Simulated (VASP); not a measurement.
# Fe2As (P4/nmm) in VASP: single point with PBEsol

Aim: the single point of Fe2As with PBEsol.

Program: VASP 6.6.1. These are calculated values, not measurements. Logs are shortened: lines on timing, memory, paths and dates and some standing lists are left out, and cuts for length are marked.

## Step 1: The cell of the first run

The structure is tetragonal, space group P4/nmm (No. 129). Conventional cell: a = 3.570 Å, b = 3.570 Å, c = 5.765 Å, α = 90.00°, β = 90.00°, γ = 90.00°. Within 3.1 Å of Fe (site symmetry -4m2) lie 4 As at 2.36 Å and 8 Fe at 2.52 to 2.58 Å. Within 3.1 Å of Fe (site symmetry 4mm) lie 5 As at 2.35 to 2.54 Å and 4 Fe at 2.58 Å. Within 3.1 Å of As (site symmetry 4mm) lie 9 Fe at 2.35 to 2.54 Å.

## Step 2: Single point, PBEsol, collinear spin, ferromagnetic start

Input file INCAR:

```
PREC = Accurate ; ENCUT = 520
EDIFF = 1E-6 ; ISMEAR = 0
SIGMA = 0.1 ; LREAL = F
LASPH = T ; NELM = 150
ALGO = Normal ; ISIF = 2
LWAVE = F ; LCHARG = F
ISPIN = 2 ; MAGMOM = 1.12 1.12 2.49 2.49 0 0
LORBIT = 11 ; LMAXMIX = 4
GGA = PS ; NBANDS = 34
```

Input file KPOINTS:

```
regular mesh
0
Gamma
  10 10 6
```

Input file POSCAR:

```
Fe2As
1.0
    3.5702841765      0.0000000000      0.0000000000
    0.0000000000      3.5702841765      0.0000000000
    0.0000000000      0.0000000000      5.7648046621
Fe As
4 2
Direct
    0.0000000000      0.0000000000      0.0000000000
    0.5000000000      0.5000000000      0.0000000000
    0.0000000000      0.5000000000      0.3229629867
    0.5000000000      0.0000000000      0.6770370133
    0.0000000000      0.5000000000      0.7313632382
    0.5000000000      0.0000000000      0.2686367618
```

Potentials or basis: VASP PAW PBE potentials, release 64 (Fe, As).

On the command line:

```
$ cat potpaw_PBE.64/Fe/POTCAR potpaw_PBE.64/As/POTCAR > POTCAR
$ mpirun -np 1 vasp_std > vasp.out
```

OUTCAR:

```text
PREC = Accurate
   ENCUT = 520
   EDIFF = 1E-6
   ISMEAR = 0
   LREAL = F
   LASPH = T
   NELM = 150
   ISIF = 2
   ISPIN = 2
   LORBIT = 11
   GGA = PS

 ion  position               nearest neighbor table
   1  0.000  0.000  0.000-   5 2.36   6 2.36   5 2.36   6 2.36   2 2.52   2 2.52   2 2.52   2 2.52
                             3 2.58   4 2.58   3 2.58   4 2.58
   2  0.500  0.500  0.000-   5 2.36   6 2.36   6 2.36   5 2.36   1 2.52   1 2.52   1 2.52   1 2.52
                             3 2.58   3 2.58   4 2.58   4 2.58
   3  0.000  0.500  0.323-   5 2.35   6 2.54   6 2.54   6 2.54   6 2.54   1 2.58   2 2.58   2 2.58
                             1 2.58
   4  0.500  0.000  0.677-   6 2.35   5 2.54   5 2.54   5 2.54   5 2.54   1 2.58   1 2.58   2 2.58
                             2 2.58
   5  0.000  0.500  0.731-   3 2.35   2 2.36   1 2.36   1 2.36   2 2.36   4 2.54   4 2.54   4 2.54
                             4 2.54
   6  0.500  0.000  0.269-   4 2.35   2 2.36   1 2.36   2 2.36   1 2.36   3 2.54   3 2.54   3 2.54
                             3 2.54

  LATTYP: Found a simple tetragonal cell.
 ALAT       =     3.5702841765
 C/A-ratio  =     1.6146626927

  Lattice vectors:

 A1 = (   3.5702841765,   0.0000000000,   0.0000000000)
 A2 = (   0.0000000000,   3.5702841765,   0.0000000000)
 A3 = (   0.0000000000,   0.0000000000,   5.7648046621)

Analysis of symmetry for initial positions (statically):
=====================================================================
 Subroutine PRICEL returns:
 Original cell was already a primitive cell.

 Routine SETGRP: Setting up the symmetry group for a
 simple tetragonal supercell.

 Subroutine GETGRP returns: Found 16 space group operations
 (whereof  8 operations were pure point group operations)
 out of a pool of 16 trial point group operations.

The static configuration has the point symmetry D_2d.
 The point group associated with its full space group is D_4h.

Analysis of symmetry for dynamics (positions and initial velocities):
=====================================================================
 Subroutine PRICEL returns:
 Original cell was already a primitive cell.

 Routine SETGRP: Setting up the symmetry group for a
 simple tetragonal supercell.

 Subroutine GETGRP returns: Found 16 space group operations
 (whereof  8 operations were pure point group operations)
 out of a pool of 16 trial point group operations.

The dynamic configuration has the point symmetry D_2d.
 The point group associated with its full space group is D_4h.

Analysis of structural, dynamic, and magnetic symmetry:
[... 160 lines left out ...]

 Free energy of the ion-electron system (eV)
  ---------------------------------------------------
  ext. energy  EPLUGINS =         0.00000000
  ---------------------------------------------------
  free energy    TOTEN  =       -46.69469113 eV

  energy without entropy =      -46.66102272  energy(sigma->0) =      -46.67785692

 E-fermi :   7.5448     XC(G=0): -12.7779

 val. band max:        7.5443981329   @ k =   0.4000   0.3000   0.5000
 cond. band min:       7.5452148640   @ k =   0.0000   0.0000   0.3333
 fundamental gap:      0.0008167311
 Fermi energy:         7.5448117838

 spin component 1

 k-point     1 :       0.0000    0.0000    0.0000
  band No.  band energies     occupation
      1      -6.6903      1.00000
      2      -4.7587      1.00000
      3       0.1918      1.00000
      4       2.5440      1.00000
      5       2.8289      1.00000
      6       2.8289      1.00000
[... 853 lines left out ...]
     32      15.2243      0.00000
     33      15.3173      0.00000

 [... further k-points ...]

 spin component 2

 k-point     1 :       0.0000    0.0000    0.0000
  band No.  band energies     occupation
      1      -6.6640      1.00000
      2      -4.7279      1.00000
      3       0.3380      1.00000
      4       3.1453      1.00000
      5       3.4458      1.00000
      6       3.4458      1.00000
[... 853 lines left out ...]
     32      15.5941      0.00000
     33      15.7479      0.00000

 [... further k-points ...]

 [bands above 33 left out]

------------------------ aborting loop because EDIFF is reached ----------------------------------------

  FORCE on cell =-STRESS in cart. coord.  units (eV):
  Direction    XX          YY          ZZ          XY          YZ          ZX
  --------------------------------------------------------------------------------------
  -------------------------------------------------------------------------------------
  Total        0.2641940      0.2641940      0.4455540      0.0000000      0.0000000      0.0000000
  in kB        5.7602776      5.7602776      9.7145068      0.0000000      0.0000000      0.0000000
  external PRESSURE =       7.0783540 kB  Pullay stress =       0.0000000 kB

 VOLUME and BASIS-vectors are now :
 -----------------------------------------------------------------------------
  energy-cutoff  :      520.00
  volume of cell :       73.48
      direct lattice vectors                 reciprocal lattice vectors
     3.570284176  0.000000000  0.000000000     0.280089749  0.000000000  0.000000000
     0.000000000  3.570284176  0.000000000     0.000000000  0.280089749  0.000000000
     0.000000000  0.000000000  5.764804662     0.000000000  0.000000000  0.173466415

 POSITION                                       TOTAL-FORCE (eV/Angst)
 -----------------------------------------------------------------------------------
      0.00000      0.00000      0.00000        -0.000000      0.000000     -0.000000
      1.78514      1.78514      0.00000         0.000000     -0.000000     -0.000000
      0.00000      1.78514      1.86182         0.000000     -0.000000      0.004022
      1.78514      0.00000      3.90299        -0.000000     -0.000000     -0.004022
      0.00000      1.78514      4.21617        -0.000000      0.000000     -0.026098
      1.78514      0.00000      1.54864        -0.000000     -0.000000      0.026098
 -----------------------------------------------------------------------------------
    total drift:                                0.000000      0.000000      0.000000

  FREE ENERGIE OF THE ION-ELECTRON SYSTEM (eV)
  ---------------------------------------------------
  free  energy   TOTEN  =       -46.6946911268 eV

  energy  without entropy=      -46.6610227220  energy(sigma->0) =      -46.67785692

 total charge

# of ion       s       p       d       tot
------------------------------------------
    1        0.447   0.630   6.530   7.606
    2        0.447   0.630   6.530   7.606
    3        0.391   0.449   6.376   7.215
    4        0.391   0.449   6.376   7.215
    5        1.181   1.595   0.135   2.911
    6        1.181   1.595   0.135   2.911
--------------------------------------------------
tot          4.039   5.346  26.080  35.465

 magnetization (x)

# of ion       s       p       d       tot
------------------------------------------
    1       -0.003  -0.007   1.035   1.025
    2       -0.003  -0.007   1.035   1.025
    3        0.016   0.007   2.155   2.177
    4        0.016   0.007   2.155   2.177
    5        0.005  -0.061  -0.001  -0.056
    6        0.005  -0.061  -0.001  -0.056
--------------------------------------------------
tot          0.037  -0.122   6.377   6.291
```

OSZICAR:

```text
N       E                     dE             d eps       ncg     rms          rms(c)
DAV:   1     0.323152658174E+03    0.32315E+03   -0.17406E+04 11488   0.143E+03
DAV:   2    -0.272890151183E+02   -0.35044E+03   -0.33040E+03 11428   0.329E+02
[... 11 lines left out ...]
DAV:  14    -0.466949217445E+02    0.27780E-02   -0.80089E-03 16796   0.144E+00    0.360E-01
DAV:  15    -0.466946524282E+02    0.26932E-03   -0.16666E-03 17992   0.456E-01    0.106E-01
DAV:  16    -0.466946501609E+02    0.22673E-05   -0.46074E-04 16096   0.424E-01    0.592E-02
DAV:  17    -0.466946938657E+02   -0.43705E-04   -0.11811E-04 16944   0.119E-01    0.492E-02
DAV:  18    -0.466946902111E+02    0.36545E-05   -0.18609E-05 16934   0.103E-01    0.113E-02
DAV:  19    -0.466946911268E+02   -0.91561E-06   -0.52491E-06  9560   0.294E-02
   1 F= -.46694691E+02 E0= -.46677857E+02  d E =-.336684E-01  mag=     6.2839
```

stdout:

```text
POSCAR found type information on POSCAR FeAs
 POSCAR found :  2 types and       6 ions
 scaLAPACK will be used
 -----------------------------------------------------------------------------
|                                                                             |
|                                                                             |
|     You enforced a specific xc type in the INCAR file but a different       |
|     I HOPE YOU KNOW WHAT YOU ARE DOING!                                     |
|                                                                             |
 -----------------------------------------------------------------------------

 LDA part: xc-table for (Slater+PW92), standard interpolation
 POSCAR, INCAR and KPOINTS ok, starting setup
 FFT: planning ... GRIDC
 FFT: planning ... GRID_SOFT
 FFT: planning ... GRID
 WAVECAR not read
 entering main loop
```

Run time: 6.3 min. Hardware: 1 thread of Intel Xeon 8481C, shared host; peak memory 0.43 GiB.

Results:

```yaml
Free_energy: -46.6947 eV
Pressure: 0.7 GPa
Largest_force: 0.026 eV/Å
Net_moment: 6.28 μB per cell
Site_moments: Fe +1.02, +2.18 (each value once); As -0.06 μB
Valence_electrons_inside_the_program's_atomic_spheres: Fe 7.61, 7.21 (each value once); As 2.91
```

Forces on the atoms (eV/Å):
```
Fe   0.000  0.000  0.000
Fe   0.000  0.000  0.000
Fe   0.000  0.000  0.004
Fe   0.000  0.000 -0.004
As   0.000  0.000 -0.026
As   0.000  0.000  0.026
```

Caveat: the PAW data sets were made with another functional, which shifts forces and pressure a little; the run started ferromagnetic, and an antiferromagnetic order may lie lower in energy.
